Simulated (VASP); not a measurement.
Input of a VASP 6.6.1 run:

The input INCAR:

```
PREC = Accurate
ENCUT = 520
EDIFF = 1E-6
ISMEAR = -1
SIGMA = 0.05
LREAL = False
LASPH = True
NELM = 60
ALGO = Normal
ISIF = 2
LWAVE = False
LCHARG = True
GGA = PS
LELF = True
LVHAR = True
NBANDS = 30
```

Contents of KPOINTS:

```
Automatic mesh
0
Gamma
  10 10 10
```

Contents of POSCAR:

```
KCd3
1.0
    0.0000000000      3.7249837332      3.7249837332
    3.7249837332      0.0000000000      3.7249837332
    3.7249837332      3.7249837332      0.0000000000
K Cd
1 3
Direct
    0.0000000000      0.0000000000      0.0000000000
    0.2500000000      0.2500000000      0.2500000000
    0.7500000000      0.7500000000      0.7500000000
    0.5000000000      0.5000000000      0.5000000000
```

Potentials or basis: VASP PAW PBE potentials, release 64 (K_sv, Cd).

Launch:

```sh
$ cat potpaw_PBE.64/K_sv/POTCAR potpaw_PBE.64/Cd/POTCAR > POTCAR
$ mpirun -np 1 vasp_std > vasp.out
```

(1) Estimate the pressure.

(2) Predict the band gap on the k mesh.

Answers

(1) 0.1 GPa.

(2) zero (an odd number of electrons rules out a gap without spin polarisation).

Caveat: the PAW data sets were made with another functional, which shifts forces and pressure a little.

Cost: the PBEsol single point behind this (4 atoms in its input) took 2.2 min (wall time) on one MPI rank of virtual AMD Turin. The host was shared with other jobs, which can slow a run.
